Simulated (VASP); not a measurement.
# SrTl (Pm-3m) in VASP: relaxation of the atoms with r2SCAN

Aim: the relaxation of the atoms of SrTl with r2SCAN.

Everything below comes from runs of VASP 6.6.1. Logs are shortened: lines on timing, memory, paths and dates and some standing lists are left out, and cuts for length are marked.

## Step 1: The cell of the first run

It takes space group Pm-3m (No. 221, cubic). Conventional cell: a = 4.093 Å, b = 4.093 Å, c = 4.093 Å, α = 90.00°, β = 90.00°, γ = 90.00°. Within 4.7 Å of Sr (site symmetry m-3m) lie 8 Tl at 3.54 Å and 6 Sr at 4.09 Å. Tl (site symmetry m-3m) has 8 Sr at 3.54 Å and 6 Tl at 4.09 Å within 4.7 Å.

## Step 2: Relaxation of the atoms, r2SCAN

Input file POSCAR:

```
SrTl
1.0
    4.0928573600      0.0000000000      0.0000000000
    0.0000000000      4.0928573600      0.0000000000
    0.0000000000      0.0000000000      4.0928573600
Sr Tl
1 1
Direct
    0.0000000000      0.0000000000      0.0000000000
    0.5000000000      0.5000000000      0.5000000000
```

Input file INCAR.step1:

```
ALGO = Normal
EDIFF = 1E-4
ENCUT = 520
GGA = PE
ISMEAR = -1
LASPH = True
LCHARG = False
LREAL = False
LWAVE = True
NELM = 60
PREC = Accurate
SIGMA = 0.1
```

Input file INCAR.step2:

```
ALGO = Normal
EDIFF = 1E-7
EDIFFG = -0.01
ENCUT = 520
IBRION = 2
ISIF = 2
ISMEAR = -1
ISTART = 1
LASPH = True
LCHARG = False
LMIXTAU = True
LREAL = False
LWAVE = False
METAGGA = R2SCAN
NELM = 60
NSW = 50
PREC = Accurate
SIGMA = 0.1
```

Input file KPOINTS:

```
k-points
0
Gamma
  8 8 8
```

Potentials or basis: VASP PAW PBE potentials, release 64 (Sr_sv, Tl_d).

Started as:

```bash
$ cat potpaw_PBE.64/Sr_sv/POTCAR potpaw_PBE.64/Tl_d/POTCAR > POTCAR
$ cp INCAR.step1 INCAR
$ mpirun -np 1 vasp_std > vasp.out
$ cp INCAR.step2 INCAR
$ mpirun -np 1 vasp_std > vasp.out
```

OUTCAR:

```text
EDIFF = 1E-7
   EDIFFG = -0.01
   ENCUT = 520
   IBRION = 2
   ISIF = 2
   ISMEAR = -1
   ISTART = 1
   LASPH = True
   LREAL = False
   METAGGA = R2SCAN
   NELM = 60
   NSW = 50
   PREC = Accurate

 ion  position               nearest neighbor table
   1  0.000  0.000  0.000-   2 3.54   2 3.54   2 3.54   2 3.54   2 3.54   2 3.54   2 3.54   2 3.54

   2  0.500  0.500  0.500-   1 3.54   1 3.54   1 3.54   1 3.54   1 3.54   1 3.54   1 3.54   1 3.54

  LATTYP: Found a simple cubic cell.
 ALAT       =     4.0928573600

  Lattice vectors:

 A1 = (   4.0928573600,   0.0000000000,   0.0000000000)
 A2 = (   0.0000000000,   4.0928573600,   0.0000000000)
 A3 = (   0.0000000000,   0.0000000000,   4.0928573600)

Analysis of symmetry for initial positions (statically):
=====================================================================
 Subroutine PRICEL returns:
 Original cell was already a primitive cell.

 Routine SETGRP: Setting up the symmetry group for a
 simple cubic supercell.

 Subroutine GETGRP returns: Found 48 space group operations
 (whereof 48 operations were pure point group operations)
 out of a pool of 48 trial point group operations.

The static configuration has the point symmetry O_h .

Analysis of symmetry for dynamics (positions and initial velocities):
=====================================================================
 Subroutine PRICEL returns:
 Original cell was already a primitive cell.

 Routine SETGRP: Setting up the symmetry group for a
 simple cubic supercell.

 Subroutine GETGRP returns: Found 48 space group operations
 (whereof 48 operations were pure point group operations)
 out of a pool of 48 trial point group operations.

The dynamic configuration has the point symmetry O_h .

 Subroutine INISYM returns: Found 48 space group operations
 (whereof 48 operations are pure point group operations),
 and found     1 'primitive' translations

----------------------------------------------------------------------------------------

                                     Primitive cell

  volume of cell :      68.5614

  direct lattice vectors                    reciprocal lattice vectors
     4.092857360  0.000000000  0.000000000     0.244328085  0.000000000  0.000000000
     0.000000000  4.092857360  0.000000000     0.000000000  0.244328085  0.000000000
     0.000000000  0.000000000  4.092857360     0.000000000  0.000000000  0.244328085

  length of vectors
     4.092857360  4.092857360  4.092857360     0.244328085  0.244328085  0.244328085

  position of ions in fractional coordinates (direct lattice)
     0.000000000  0.000000000  0.000000000
[... 91 lines left out ...]
   EMIN   =  10.00;   EMAX   =-10.00  energy-range for DOS
   EFERMI =   0.00;   METHOD = LEGACY
   ISMEAR =    -1;   SIGMA  =   0.10  broadening in eV -4-tet -1-fermi 0-gaus
   EFERMI_NEDOS =   21; number of points for ismear=-14 and -15
   IALGO  =     38    algorithm
   IMIX   =      4    mixing-type and parameters
     AMIX     =   0.40;   BMIX     =  1.00
     AMIX_MAG =   1.60;   BMIX_MAG =  1.00
  volume/ion in A,a.u.               =      34.28       231.34
  Fermi-wavevector in a.u.,A,eV,Ry     =   1.137516  2.149593 17.605157  1.293943
  Thomas-Fermi vector in A             =   2.274221
   LORBIT       =      0    0 simple, 1 ext, 2 COOP (PROOUT), +10 PAW based schemes
   METAGGA = R2SCAN    functional components
   LHFCALC =     F    Hartree Fock is set to
   AEXX    =    0.0000 exact exchange contribution
   IVDW    =     0    specifies the selected vdW correction
   LEPSILON=     F    determine dielectric tensor
   LRPA    =     F    only Hartree local field effects (RPA)
 conjugate gradient relaxation of ions
 non-spin polarized calculation
  energy-cutoff  :      520.00
  volume of cell :       68.56
 maximum number of plane-waves:      1861
   NGX = 15   NGY = 15   NGZ = 15

 number of electron      22.9999990 magnetization

 Free energy of the ion-electron system (eV)
  ---------------------------------------------------
  ext. energy  EPLUGINS =         0.00000000
  ---------------------------------------------------
  free energy    TOTEN  =       -69.33517679 eV

  energy without entropy =      -69.29125407  energy(sigma->0) =      -69.31321543

 E-fermi :   4.1381     XC(G=0):  -9.7074

 val. band max:        4.0333841062   @ k =   0.2500   0.2500   0.0000
 cond. band min:       4.1919781652   @ k =   0.3750   0.2500   0.1250
 fundamental gap:      0.1585940590
 Fermi energy:         4.1380943987

 k-point     1 :       0.0000    0.0000    0.0000
  band No.  band energies     occupation
      1     -33.2404      2.00000
      2     -14.5713      2.00000
      3     -14.5713      2.00000
      4     -14.5713      2.00000
      5      -7.7469      2.00000
      6      -7.7469      2.00000
      7      -7.6331      2.00000
      8      -7.6331      2.00000
      9      -7.6331      2.00000
     10      -4.0112      2.00000
     11       5.6710      0.00000
     12       5.6710      0.00000
     13       7.0257      0.00000
     14       7.0257      0.00000
[... 401 lines left out ...]
      2     -14.7224      2.00000
      3     -14.6939      2.00000
      4     -14.5660      2.00000
      5      -7.7316      2.00000
      6      -7.6822      2.00000
      7      -7.6782      2.00000
      8      -7.6509      2.00000
      9      -7.5214      2.00000
     10      -2.0490      2.00000
     11       2.7435      2.00000
     12       3.4615      1.99770
     13       6.0985      0.00000
     14       6.5851      0.00000
     15       8.1080      0.00000

 [... further k-points ...]

------------------------ aborting loop because EDIFF is reached ----------------------------------------

  FORCE on cell =-STRESS in cart. coord.  units (eV):
  Direction    XX          YY          ZZ          XY          YZ          ZX
  --------------------------------------------------------------------------------------
  -------------------------------------------------------------------------------------
  Total       -0.2370390     -0.2370390     -0.2370390      0.0000000     -0.0000000      0.0000000
  in kB       -5.5392448     -5.5392448     -5.5392448      0.0000000     -0.0000000      0.0000000
  external PRESSURE =      -5.5392448 kB  Pullay stress =       0.0000000 kB

 VOLUME and BASIS-vectors are now :
 -----------------------------------------------------------------------------
  energy-cutoff  :      520.00
  volume of cell :       68.56
      direct lattice vectors                 reciprocal lattice vectors
     4.092857360  0.000000000  0.000000000     0.244328085  0.000000000  0.000000000
     0.000000000  4.092857360  0.000000000     0.000000000  0.244328085  0.000000000
     0.000000000  0.000000000  4.092857360     0.000000000  0.000000000  0.244328085

 POSITION                                       TOTAL-FORCE (eV/Angst)
 -----------------------------------------------------------------------------------
      0.00000      0.00000      0.00000         0.000000      0.000000      0.000000
      2.04643      2.04643      2.04643         0.000000      0.000000      0.000000
 -----------------------------------------------------------------------------------
    total drift:                                0.000000      0.000000      0.000000

  FREE ENERGIE OF THE ION-ELECTRON SYSTEM (eV)
  ---------------------------------------------------
  free  energy   TOTEN  =       -69.3351767877 eV

  energy  without entropy=      -69.2912540682  energy(sigma->0) =      -69.31321543

 reached required accuracy - stopping structural energy minimisation
```

OUTCAR.step1:

```text
EDIFF = 1E-4
   ENCUT = 520
   GGA = PE
   ISMEAR = -1
   LASPH = True
[... 653 lines left out ...]
      0.00000      0.00000      0.00000         0.000000      0.000000      0.000000
      2.04643      2.04643      2.04643         0.000000      0.000000      0.000000
 -----------------------------------------------------------------------------------
    total drift:                                0.000000      0.000000      0.000000

  FREE ENERGIE OF THE ION-ELECTRON SYSTEM (eV)
  ---------------------------------------------------
  free  energy   TOTEN  =        -4.7447951934 eV

  energy  without entropy=       -4.6991665923  energy(sigma->0) =       -4.72198089
```

OSZICAR.step1:

```text
N       E                     dE             d eps       ncg     rms          rms(c)
DAV:   1     0.112532834670E+03    0.11253E+03   -0.11767E+04  1058   0.138E+03
DAV:   2    -0.136120998775E+01   -0.11389E+03   -0.11284E+03  1253   0.281E+02
DAV:   3    -0.474756285199E+01   -0.33864E+01   -0.33750E+01  1766   0.400E+01
DAV:   4    -0.480303765667E+01   -0.55475E-01   -0.55454E-01  1406   0.396E+00
DAV:   5    -0.480372063225E+01   -0.68298E-03   -0.68297E-03  1520   0.425E-01    0.155E+01
DAV:   6    -0.475181301644E+01    0.51908E-01   -0.14304E-01  1155   0.312E+00    0.861E+00
DAV:   7    -0.474555968530E+01    0.62533E-02   -0.67369E-02  1204   0.253E+00    0.797E-01
DAV:   8    -0.474462226317E+01    0.93742E-03   -0.12710E-02  1610   0.758E-01    0.124E-01
DAV:   9    -0.474474148252E+01   -0.11922E-03   -0.29106E-04  1106   0.114E-01    0.649E-02
DAV:  10    -0.474479519336E+01   -0.53711E-04   -0.35229E-05   763   0.524E-02
   1 F= -.47447952E+01 E0= -.47219809E+01  d E =-.456286E-01
```

It took 3.9 min on 1 thread of Intel Xeon 8259CL, shared host; peak memory 0.2 GiB.

What came out:

| Item | Value |
| --- | --- |
| Free energy | -69.3352 eV |
| Pressure after relaxing | -0.6 GPa |
| Band gap on the k mesh | zero (an odd number of electrons rules out a gap without spin polarisation) |

Final structure:
```yaml
crystal:
  lattice:
    - [4.09286, 0.00000, 0.00000]
    - [0.00000, 4.09286, 0.00000]
    - [0.00000, 0.00000, 4.09286]
  atoms:
    - { symbol: Sr, position: [0.00000, 0.00000, 0.00000] }
    - { symbol: Tl, position: [0.50000, 0.50000, 0.50000] }
```

Caveat: the relaxation stopped at its first step, so nothing moved; the PAW data sets were made with another functional, which shifts forces and pressure a little; spin-orbit coupling is left out, which moves the levels of the heavy elements.

The gap in the log of VASP goes by the Fermi energy; the results here count the filled bands.